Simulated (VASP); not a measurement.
CuPt, 2 atoms in the cell. The structure is trigonal, space group R-3m (No. 166). The conventional cell has a = 2.708 Å, b = 2.708 Å, c = 12.740 Å, α = 90.00°, β = 90.00°, γ = 120.00°. Around Cu (site symmetry -3m) lie 6 Pt at 2.64 Å and 6 Cu at 2.71 Å. Pt (site symmetry -3m) has 6 Cu at 2.64 Å and 6 Pt at 2.71 Å as nearest neighbours. The cell comes from a database or a generator and needn't be the stable form of this composition. The cell isn't the ideal one: relaxed again under DFT PBE+D3(BJ), scalar-relativistic, plane waves, PAW.

- Program: VASP 6.6.1
- Task: single point
- Functional: PBE
- Dispersion: D3(BJ)
- Potentials or basis: VASP PAW PBE potentials, release 64 (Cu, Pt)
- Cutoff: 520 eV
- k mesh: 18 × 18 × 18
- Occupations: gaussian, width 0.1 eV
- Spin: no spin polarisation
- Dipole correction: no
- Further INCAR settings: ALGO = Fast; EDIFF = 1e-07; NBANDS = 18

Potentials or basis: VASP PAW PBE potentials, release 64 (Cu, Pt).

Launch:

```bash
$ cat potpaw_PBE.64/Cu/POTCAR potpaw_PBE.64/Pt/POTCAR > POTCAR
$ mpirun -np 1 vasp_std > vasp.out
```

Hardware: 1 thread of Intel(R) Xeon(R) 6975P-C (Granite Rapids) (shared host).

Task: How long does it take, and how much memory?

Result: Run time: 5.6 min on 1 thread of Intel(R) Xeon(R) 6975P-C (Granite Rapids) (shared host), peak memory 0.48 GiB. Counts: scf iterations 19, k points 580.
